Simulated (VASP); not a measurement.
Write the native input for VASP 6.6.1 that does the following.

```
Task                   : single point
Functional             : r2SCAN
Potentials or basis    : VASP PAW PBE potentials, release 64 (Ti_sv, Cd)
Cutoff                 : 550 eV
k mesh                 : 12 × 12 × 4
Occupations            : gaussian, width 0.1 eV
Spin                   : no spin polarisation
Dipole correction      : no
Further INCAR settings : ALGO = Normal; EDIFF = 1e-06; NBANDS = 45
```

Ti2Cd:

```xyz
6
Lattice="2.8406 0.0000 0.0000 0.0000 2.8406 0.0000 0.0000 0.0000 13.5085" Properties=species:S:1:pos:R:3 pbc="T T T"
Ti    0.0000    0.0000    4.3602
Ti    1.4203    1.4203    2.3941
Ti    1.4203    1.4203   11.1144
Ti    0.0000    0.0000    9.1483
Cd    0.0000    0.0000    0.0000
Cd    1.4203    1.4203    6.7542
```

One way to write it, as run:

POSCAR

```
Ti2Cd
1.0
    2.8406349487      0.0000000000      0.0000000000
    0.0000000000      2.8406349487      0.0000000000
    0.0000000000      0.0000000000     13.5084660277
Ti Cd
4 2
Direct
    0.0000000000      0.0000000000      0.3227724482
    0.5000000000      0.5000000000      0.1772275518
    0.5000000000      0.5000000000      0.8227724482
    0.0000000000      0.0000000000      0.6772275518
    0.0000000000      0.0000000000      0.0000000000
    0.5000000000      0.5000000000      0.5000000000
```

INCAR.step1

```
  PREC = Accurate
  ENCUT = 550
  ISMEAR = 0
  SIGMA = 0.1
  LREAL = F
  LASPH = T
  NELM = 120
  NBANDS = 45
  GGA = PE
  ALGO = Normal
  EDIFF = 1E-5
  LWAVE = T
  LCHARG = F
  GGA_COMPAT = F
```

INCAR.step2

```
  PREC = Accurate
  ENCUT = 550
  EDIFF = 1E-6
  ISMEAR = 0
  SIGMA = 0.1
  LREAL = F
  LASPH = T
  NELM = 120
  ALGO = Normal
  ISIF = 2
  LWAVE = F
  LCHARG = F
  METAGGA = R2SCAN
  LMIXTAU = T
  NBANDS = 45
  ISTART = 1
  GGA_COMPAT = F
```

KPOINTS

```
regular mesh
0
Gamma
  12 12 4
```

Potentials or basis: VASP PAW PBE potentials, release 64 (Ti_sv, Cd).

Command:

```console
$ cat potpaw_PBE.64/Ti_sv/POTCAR potpaw_PBE.64/Cd/POTCAR > POTCAR
$ cp INCAR.step1 INCAR
$ mpirun -np 1 vasp_std > vasp.out
$ cp INCAR.step2 INCAR
$ mpirun -np 1 vasp_std > vasp.out
```

Results of the run:

| Item | Value |
| --- | --- |
| Pressure | 0.5 GPa |
| Largest force | 0.029 eV/Å |
| Band gap on the k mesh | zero (bands 36 and 37 overlap by 0.66 eV) |

Caveat: the PAW data sets were made with another functional, which shifts forces and pressure a little.

Wall time 17 min on 1 thread of AMD EPYC 9R45 96-Core Processor (Zen 5), on a shared host, peak memory 0.47 GiB.
